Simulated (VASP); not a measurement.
# ZrO2: structure and properties in VASP, part 2 of 4

What structure does ZrO2 take at this level, and what are its properties? The start is a cell from a database of measured crystal structures.

VASP 6.6.1; r2SCAN; plane waves and PAW (Zr_sv, O).

So far, gap on the k-mesh (eV): step 2 (relaxing cell and atoms (r2SCAN)) 4.58. The relaxed cell has a = 3.603, c = 5.229 Å (conventional setting).

## 3. Second relaxation

A relaxation keeps the plane waves of the cell it began with, so it is repeated from the new cell, on a basis made for it.

Contents of INCAR:

```
SYSTEM = ZrO2
PREC = Accurate
ENCUT = 520
EDIFF = 1E-06
NELM = 100
ISMEAR = 0
SIGMA = 0.05
LREAL = .FALSE.
ALGO = Normal
METAGGA = R2SCAN
LASPH = .TRUE.
NBANDS = 30
LORBIT = 11
LWAVE = .FALSE.
LCHARG = .FALSE.
KPAR = 4
IBRION = 2
NSW = 60
ISIF = 3
EDIFFG = -0.01
```

Contents of POSCAR:

```
ZrO2
1.0
    3.6029588890      0.0000000000      0.0000000000
    0.0000000000      3.6029588890      0.0000000000
    0.0000000000      0.0000000000      5.2287154994
Zr O
2 4
Direct
    0.0000000000      0.0000000000      0.0000000000
    0.5000000000      0.5000000000      0.5000000000
    0.0000000000      0.5000000000      0.1974611518
    0.0000000000      0.5000000000      0.6974611518
    0.5000000000      0.0000000000      0.3025388482
    0.5000000000      0.0000000000      0.8025388482
```

Contents of KPOINTS:

```
Automatic mesh
0
Gamma
5 5 4
0 0 0
```

PAW data sets: Zr_sv and O (PBE family, release 64).

Command:

```sh
$ mpirun -np 4 vasp_std
```

Log:

```text
[banner, memory and clock lines left out]
running    4 mpi-ranks, on    1 nodes
 distrk:  each k-point on    1 cores,    4 groups
 distr:  one band on    1 cores,    1 groups

 POSCAR found type information on POSCAR ZrO
 POSCAR found :  2 types and       6 ions
 [... a notice as in an earlier step ...]

 LDA part: xc-table for (None), standard interpolation
 POSCAR, INCAR and KPOINTS ok, starting setup
 FFT: planning ... GRIDC
 FFT: planning ... GRID_SOFT
 FFT: planning ... GRID
 WAVECAR not read
 entering main loop
       N       E                     dE             d eps       ncg     rms          rms(c)
DAV:   1     0.400950819399E+03    0.40095E+03   -0.28116E+04  1080   0.167E+03
DAV:   2    -0.923545040427E+02   -0.49331E+03   -0.47728E+03  1438   0.451E+02
DAV:   3    -0.121348641510E+03   -0.28994E+02   -0.28849E+02  1600   0.103E+02
DAV:   4    -0.123493697670E+03   -0.21451E+01   -0.21413E+01  1754   0.208E+01
DAV:   5    -0.123532250800E+03   -0.38553E-01   -0.38552E-01  1376   0.235E+00    0.375E+01
DAV:   6    -0.913528129630E+02    0.32179E+02   -0.38244E+01  1306   0.467E+01    0.126E+01
DAV:   7    -0.918288585800E+02   -0.47605E+00   -0.39708E+00  1428   0.120E+01    0.564E+00
DAV:   8    -0.920442444303E+02   -0.21539E+00   -0.21198E+00  1212   0.859E+00    0.282E+00
DAV:   9    -0.918818629342E+02    0.16238E+00   -0.68448E-01  1520   0.470E+00    0.408E-01
DAV:  10    -0.918842759930E+02   -0.24131E-02   -0.49425E-02  1526   0.109E+00    0.274E-01
DAV:  11    -0.918850374647E+02   -0.76147E-03   -0.25492E-03  1386   0.419E-01    0.181E-01
DAV:  12    -0.918845618596E+02    0.47561E-03   -0.20385E-03  1278   0.237E-01    0.334E-02
DAV:  13    -0.918845518340E+02    0.10026E-04   -0.13530E-04  1398   0.656E-02    0.655E-03
DAV:  14    -0.918845531562E+02   -0.13223E-05   -0.52198E-06  1388   0.148E-02    0.692E-03
DAV:  15    -0.918845527264E+02    0.42978E-06   -0.21888E-06  1032   0.102E-02
   1 F= -.91884553E+02 E0= -.91884553E+02  d E =-.918846E+02
 curvature:   0.00 expect dE= 0.000E+00 dE for cont linesearch  0.000E+00
 trial: gam= 0.00000 g(F)=  0.216E-06 g(S)=  0.272E-04 ort = 0.000E+00 (trialstep = 0.100E+01)
 search vector abs. value=  0.274E-04
 reached required accuracy - stopping structural energy minimisation
```

It took 44 s on 4 MPI ranks of Intel Xeon Platinum 8259CL at 2.50GHz (Skylake/Cascade Lake), shared host; peak memory 0.71 GiB.

From OUTCAR (step 3):

```text
  LATTYP: Found a simple tetragonal cell.
 ALAT       =     3.6029588890
 C/A-ratio  =     1.4512281879

 Found     18 irreducible k-points:

   ENCUT  =  520.0 eV  38.22 Ry    6.18 a.u.   6.70  6.70  9.72*2*pi/ulx,y,z

   NELECT =      48.0000    total number of electrons

 E-fermi :   6.1888

 k-point     1 :       0.0000    0.0000    0.0000
  band No.  band energies     occupation
    ...
     20       4.6285      2.00000
     21       5.2452      2.00000
     22       5.7924      2.00000
     23       5.8421      2.00000
     24       5.8421      2.00000
     25      10.5247      0.00000
     26      11.0207      0.00000
     27      11.7164      0.00000
     28      11.7754      0.00000
     29      13.1262      0.00000
    ...

 k-point     2 :       0.2000    0.0000    0.0000
  band No.  band energies     occupation
    ...
     20       4.4265      2.00000
     21       5.2054      2.00000
     22       5.2303      2.00000
     23       5.7043      2.00000
     24       5.8757      2.00000
     25      11.0832      0.00000
     26      11.1734      0.00000
     27      11.5078      0.00000
     28      11.7617      0.00000
     29      13.3707      0.00000
    ...

  Total        0.0135264      0.0135264     -0.0549198      0.0000000      0.0000000      0.0000000
  in kB        0.3192861      0.3192861     -1.2963609      0.0000000      0.0000000      0.0000000
  external PRESSURE =      -0.2192629 kB  Pullay stress =       0.0000000 kB

  energy-cutoff  :      520.00
  volume of cell :       67.88
      direct lattice vectors                 reciprocal lattice vectors
     3.602958889  0.000000000  0.000000000     0.277549656  0.000000000  0.000000000
     0.000000000  3.602958889  0.000000000     0.000000000  0.277549656  0.000000000
     0.000000000  0.000000000  5.228715499     0.000000000  0.000000000  0.191251561

 POSITION                                       TOTAL-FORCE (eV/Angst)
 -----------------------------------------------------------------------------------
      0.00000      0.00000      0.00000        -0.000000      0.000000      0.000000
      1.80148      1.80148      2.61436         0.000000      0.000000      0.000000
      0.00000      1.80148      1.03247         0.000000     -0.000000      0.001058
      0.00000      1.80148      3.64683        -0.000000      0.000000      0.001058
      1.80148      0.00000      1.58189        -0.000000      0.000000     -0.001058
      1.80148      0.00000      4.19625        -0.000000      0.000000     -0.001058
 -----------------------------------------------------------------------------------
    total drift:                                0.000000      0.000000      0.000000

  FREE ENERGIE OF THE ION-ELECTRON SYSTEM (eV)
  ---------------------------------------------------
  free  energy   TOTEN  =       -91.8845527264 eV

  energy  without entropy=      -91.8845527264  energy(sigma->0) =      -91.88455273

 total charge
# of ion       s       p       d       tot
------------------------------------------
    1        2.170   6.049   1.310   9.529
    2        2.170   6.049   1.310   9.529
    3        1.571   3.562   0.000   5.133
    4        1.571   3.562   0.000   5.133
    5        1.571   3.562   0.000   5.133
    6        1.571   3.562   0.000   5.133
--------------------------------------------------
tot         10.622  26.347   2.620  39.590

[... 6 parts as in an earlier step ...]

[... 6 further parts left out ...]
```

CONTCAR:

```
ZrO2
   1.00000000000000
     3.6029588889999999    0.0000000000000000    0.0000000000000000
     0.0000000000000000    3.6029588889999999    0.0000000000000000
     0.0000000000000000    0.0000000000000000    5.2287154993999998
  Zr              O
     2     4
Direct
     0.0000000000000000    0.0000000000000000    0.0000000000000000
     0.5000000000000000    0.5000000000000000    0.5000000000000000
     0.0000000000000000    0.5000000000000000    0.1974611517999989
     0.0000000000000000    0.5000000000000000    0.6974611517999989
     0.5000000000000000    0.0000000000000000    0.3025388482000011
     0.5000000000000000    0.0000000000000000    0.8025388482000011
```

Little changed from the start: no atom moved by 0.005 Å and no cell edge by 0.1 %.

This step gave:

| Item | Value |
| --- | --- |
| free energy (TOTEN) | -91.8846 eV |
| Fermi energy | 6.189 eV |
| pressure | -0.02193 GPa |
| SCF cycles over all ionic steps | 15 |
| least direct gap on the k-mesh | 4.683 eV |

It ends with a largest force of 0.001 eV/Å and a pressure of -0.02 GPa. The volume moved by under 0.01 %: the run met its threshold at the first step.

## 4. Density, ELF and potential (r2SCAN)

The relaxed cell gets a fresh self-consistent run, on a basis set for its own volume, to fix the density and to check the remaining stress.

Changes to INCAR since step 3:

```diff
@@ -14,7 +14,5 @@
 LWAVE = .FALSE.
-LCHARG = .FALSE.
-KPAR = 4
-IBRION = 2
-NSW = 60
-ISIF = 3
-EDIFFG = -0.01
+LCHARG = .TRUE.
+ISIF = 2
+LELF = .TRUE.
+LVHAR = .TRUE.
```

POSCAR is that of step 3.

KPOINTS is that of step 3.

Command:

```sh
$ mpirun -np 4 vasp_std
```

Log:

```text
[banner, memory and clock lines left out]
running    4 mpi-ranks, on    1 nodes
 distrk:  each k-point on    4 cores,    1 groups
 distr:  one band on    1 cores,    4 groups

 POSCAR found type information on POSCAR ZrO
 POSCAR found :  2 types and       6 ions
 [... a notice as in an earlier step ...]

 LDA part: xc-table for (None), standard interpolation
|                                                                             |
|           W    W    AA    RRRRR   N    N  II  N    N   GGGG   !!!           |
|           W    W   A  A   R    R  NN   N  II  NN   N  G    G  !!!           |
|           W    W  A    A  R    R  N N  N  II  N N  N  G       !!!           |
|           W WW W  AAAAAA  RRRRR   N  N N  II  N  N N  G  GGG   !            |
|           WW  WW  A    A  R   R   N   NN  II  N   NN  G    G                |
|           W    W  A    A  R    R  N    N  II  N    N   GGGG   !!!           |
|                                                                             |
|     The number of bands has been changed from the values supplied in        |
|     The orbitals not found in the WAVECAR file will be initialized with     |
|     random numbers, which is usually adequate. For correlated               |
|     calculations, however, you should redo the groundstate calculation.     |
|     I found NBANDS = 30. Now, NBANDS = 32.                                  |
|                                                                             |

 POSCAR, INCAR and KPOINTS ok, starting setup
 FFT: planning ... GRIDC
 FFT: planning ... GRID_SOFT
 FFT: planning ... GRID
 WAVECAR not read
 entering main loop
       N       E                     dE             d eps       ncg     rms          rms(c)
DAV:   1     0.390604016228E+03    0.39060E+03   -0.28118E+04  1152   0.157E+03
DAV:   2    -0.919985185506E+02   -0.48260E+03   -0.46533E+03  1528   0.426E+02
DAV:   3    -0.121464033739E+03   -0.29466E+02   -0.29266E+02  1720   0.982E+01
DAV:   4    -0.123499860159E+03   -0.20358E+01   -0.20323E+01  1792   0.195E+01
DAV:   5    -0.123532312886E+03   -0.32453E-01   -0.32452E-01  1560   0.222E+00    0.375E+01
DAV:   6    -0.913530658052E+02    0.32179E+02   -0.33268E+01  1408   0.437E+01    0.116E+01
DAV:   7    -0.918279915509E+02   -0.47493E+00   -0.34520E+00  1504   0.110E+01    0.621E+00
DAV:   8    -0.920879774609E+02   -0.25999E+00   -0.21403E+00  1256   0.871E+00    0.335E+00
DAV:   9    -0.918848139602E+02    0.20316E+00   -0.75126E-01  1608   0.492E+00    0.650E-01
DAV:  10    -0.918841109271E+02    0.70303E-03   -0.23956E-02  1576   0.811E-01    0.346E-01
DAV:  11    -0.918856788391E+02   -0.15679E-02   -0.18910E-02  1344   0.805E-01    0.278E-01
DAV:  12    -0.918845647856E+02    0.11141E-02   -0.49610E-03  1344   0.393E-01    0.457E-02
DAV:  13    -0.918845528773E+02    0.11908E-04   -0.11550E-04  1408   0.813E-02    0.103E-02
DAV:  14    -0.918845520118E+02    0.86554E-06   -0.69002E-06  1464   0.178E-02
   1 F= -.91884552E+02 E0= -.91884552E+02  d E =-.116790E-10
```

Run time: 42 s. Hardware: 4 MPI ranks; peak memory 0.5 GiB; 2.4 min of CPU time.

OUTCAR, selected parts (step 4):

```text
 Found     18 irreducible k-points:

   k-points           NKPTS =     18   k-points in BZ     NKDIM =     18   number of bands    NBANDS=     32

   NELECT =      48.0000    total number of electrons

 E-fermi :   6.1558

 k-point     1 :       0.0000    0.0000    0.0000
  band No.  band energies     occupation
    ...
     20       4.6289      2.00000
     21       5.2457      2.00000
     22       5.7930      2.00000
     23       5.8427      2.00000
     24       5.8427      2.00000
     25      10.5243      0.00000
     26      11.0206      0.00000
     27      11.7159      0.00000
     28      11.7752      0.00000
     29      13.1260      0.00000
    ...

 k-point     2 :       0.2000    0.0000    0.0000
  band No.  band energies     occupation
    ...
     20       4.4269      2.00000
     21       5.2058      2.00000
     22       5.2308      2.00000
     23       5.7049      2.00000
     24       5.8763      2.00000
     25      11.0829      0.00000
     26      11.1733      0.00000
     27      11.5076      0.00000
     28      11.7613      0.00000
     29      13.3704      0.00000
    ...

  Total        0.0065121      0.0065121     -0.0612502      0.0000000      0.0000000      0.0000000
  in kB        0.1537165      0.1537165     -1.4457885      0.0000000      0.0000000      0.0000000
  external PRESSURE =      -0.3794518 kB  Pullay stress =       0.0000000 kB

 POSITION                                       TOTAL-FORCE (eV/Angst)
 -----------------------------------------------------------------------------------
      0.00000      0.00000      0.00000         0.000000     -0.000000     -0.000000
      1.80148      1.80148      2.61436        -0.000000      0.000000     -0.000000
      0.00000      1.80148      1.03247         0.000000     -0.000000      0.000792
      0.00000      1.80148      3.64683         0.000000     -0.000000      0.000792
      1.80148      0.00000      1.58189         0.000000      0.000000     -0.000792
      1.80148      0.00000      4.19625         0.000000     -0.000000     -0.000792
 -----------------------------------------------------------------------------------
    total drift:                                0.000000      0.000000      0.000000

  FREE ENERGIE OF THE ION-ELECTRON SYSTEM (eV)
  ---------------------------------------------------
  free  energy   TOTEN  =       -91.8845520118 eV

  energy  without entropy=      -91.8845520118  energy(sigma->0) =      -91.88455201

 total charge
# of ion       s       p       d       tot
------------------------------------------
    1        2.170   6.049   1.310   9.529
    2        2.170   6.049   1.310   9.529
    3        1.571   3.562   0.000   5.133
    4        1.571   3.562   0.000   5.133
    5        1.571   3.562   0.000   5.133
    6        1.571   3.562   0.000   5.133
--------------------------------------------------
tot         10.622  26.347   2.621  39.590

[... 8 parts as in an earlier step ...]

[... 5 further parts left out ...]
```

This step gave:

```yaml
scf_cycles: 14
bands: 32
fermi_energy: 6.156 eV
pressure: -0.03795 GPa
gap_on_the_k_mesh: 4.583 eV
least_direct_gap_on_the_k_mesh: 4.682 eV
```

Valence electrons inside each PAW sphere by angular momentum. Sphere charges, by row:

```csv
atom,s (e),p (e),d (e),tot (e)
Zr1,2.17,6.049,1.31,9.529
Zr2,2.17,6.049,1.31,9.529
O3,1.571,3.562,0,5.133
O4,1.571,3.562,0,5.133
O5,1.571,3.562,0,5.133
O6,1.571,3.562,0,5.133
```

Electrostatic potential energy in the ac plane at fractional y = 0.000, with atoms of Zr and O within 0.2 Å of it. With pseudopotentials it is smooth inside the atoms' cores, unlike the true potential.

Values in eV, 20 rows by 14 columns, each cell a mean:
```
-64 -63 -54 -31 -10  -1   0  -1   0  -2 -14 -39 -57 -64
-60 -56 -43 -21  -6  -6 -19 -25 -15  -4  -8 -29 -47 -57
-42 -37 -25  -9  -4 -23 -46 -49 -42 -15  -4 -14 -29 -39
-16 -12  -6  -1  -4 -34 -49 -45 -49 -24  -2  -2  -7 -14
 -2  -2   0   2  -1 -25 -48 -49 -44 -16   0   1   0  -2
  2   2   3   4   3  -5 -24 -30 -19  -2   3   4   3   2
  4   4   4   5   5   3   2   1   2   4   5   5   4   4
  5   5   5   5   5   5   4   4   4   5   5   5   5   5
  5   5   5   5   5   4   4   4   4   5   5   5   5   5
  5   5   5   5   5   4   4   3   4   4   5   5   5   5
  5   5   5   5   5   3   2   1   2   4   5   5   5   5
  5   5   5   5   4  -3 -19 -25 -14   0   4   5   5   5
  4   5   5   5   1 -22 -47 -50 -42 -14   2   5   5   4
  3   3   4   4  -2 -33 -50 -45 -49 -23   0   4   4   3
 -1   0   1   2   0 -24 -48 -49 -44 -16   1   2   1  -1
-12  -9  -4   0   1  -6 -23 -29 -18  -3   1  -1  -5 -10
-34 -29 -18  -5   0   1   0  -1   0   1  -1  -9 -21 -31
-57 -52 -39 -19  -4   1   3   4   3   0  -6 -26 -43 -54
-64 -62 -52 -29  -9   0   3   4   3  -1 -13 -37 -55 -63
-64 -64 -57 -34 -12   0   3   3   2  -2 -16 -43 -60 -64
```
Columns run along a (3.6 Å; values clipped at the 3rd and 97th percentile), rows up along c (5.2 Å). Atoms in or near the plane, at fractional coordinates: Zr at (0.00, 0.00), O at (0.50, 0.30), O at (0.50, 0.80).

ELF in the ac plane at fractional y = 0.000, with atoms of Zr and O within 0.2 Å of it. It is the smooth field of the valence electrons, not physical close to the nuclei.

Ten even steps from '_' (0.01) to '@' (0.83), each cell a mean:
```
%%@@@@++::++%%%%##==::**@@@@
@@@@##--==%%@@@@@@%%--==%%@@
%%##==--##@@%%##@@@@**::++%%
--::..==@@@@**==##@@%%::..::
____..++@@@@%%##%%@@%%--____
____..==%%@@@@@@@@@@##--____
______::++##%%@@%%##==..____
________::--======--..______
____________....____________
______..::::------::..______
____..--++##%%%%##**++::____
____::++%%@@@@@@@@@@##==..__
____::##@@@@%%##%%@@%%++::__
____::##@@@@**==##@@@@++..__
____..++@@@@%%##%%@@%%==____
::....::##@@@@@@@@@@**......
##**==..--##@@@@%%**::::==**
@@@@%%==..::--==--....**@@@@
@@@@@@**..____..____::%%@@@@
%%@@@@**::..::--::..::%%@@%%
```
Columns run along a (3.6 Å), rows up along c (5.2 Å). Atoms in or near the plane, at fractional coordinates: Zr at (0.00, 0.00), O at (0.50, 0.30), O at (0.50, 0.80).

Valence density in the ac plane at fractional y = 0.000, with atoms of Zr and O within 0.2 Å of it. It is the smooth field of the valence electrons, not physical close to the nuclei.

Ten even steps from '_' (0.0 e/Å³) to '@' (7.7 e/Å³), each cell a mean:
```
**++--..____....______::==**
==--::..__..::--::..__..::==
::....__..--**##++::..__....
________..==%%@@##--..______
________..--**%%++::________
__________..----::..________
____________....____________
____________________________
____________________________
____________________________
____________________________
__________..::--::..________
________..--**##++::________
________..==%%@@##--..______
________..--**%%++::________
__________..----::..________
....________......________..
==--::________________..::--
**++--..______________..==++
##**==..______________::==**
```
Columns run along a (3.6 Å), rows up along c (5.2 Å). Atoms in or near the plane, at fractional coordinates: Zr at (0.00, 0.00), O at (0.50, 0.30), O at (0.50, 0.80).

In this run the pressure is -0.04 GPa, small enough to go on.

(Continued in part 3 of 4.)

[Lines on the potential files, build, host, timing and source positions are cut from VASP's logs without a mark.]

[Logs are printed without paths, hosts, clocks, repeated set-up lines and the standing remarks that a program may print on its own settings, such as how far it seeks lower states.]

[Hosts, paths, dates, database ids (printed as entryN), source tags and the programs' standing remarks are cut or masked in the printed files.]

[A measured line is paired with the nearest computed mode of its activity, which favours agreement.]

[In band tables of VASP the shares of atoms and orbitals are scaled to a sum of 1 inside the atoms' spheres.]
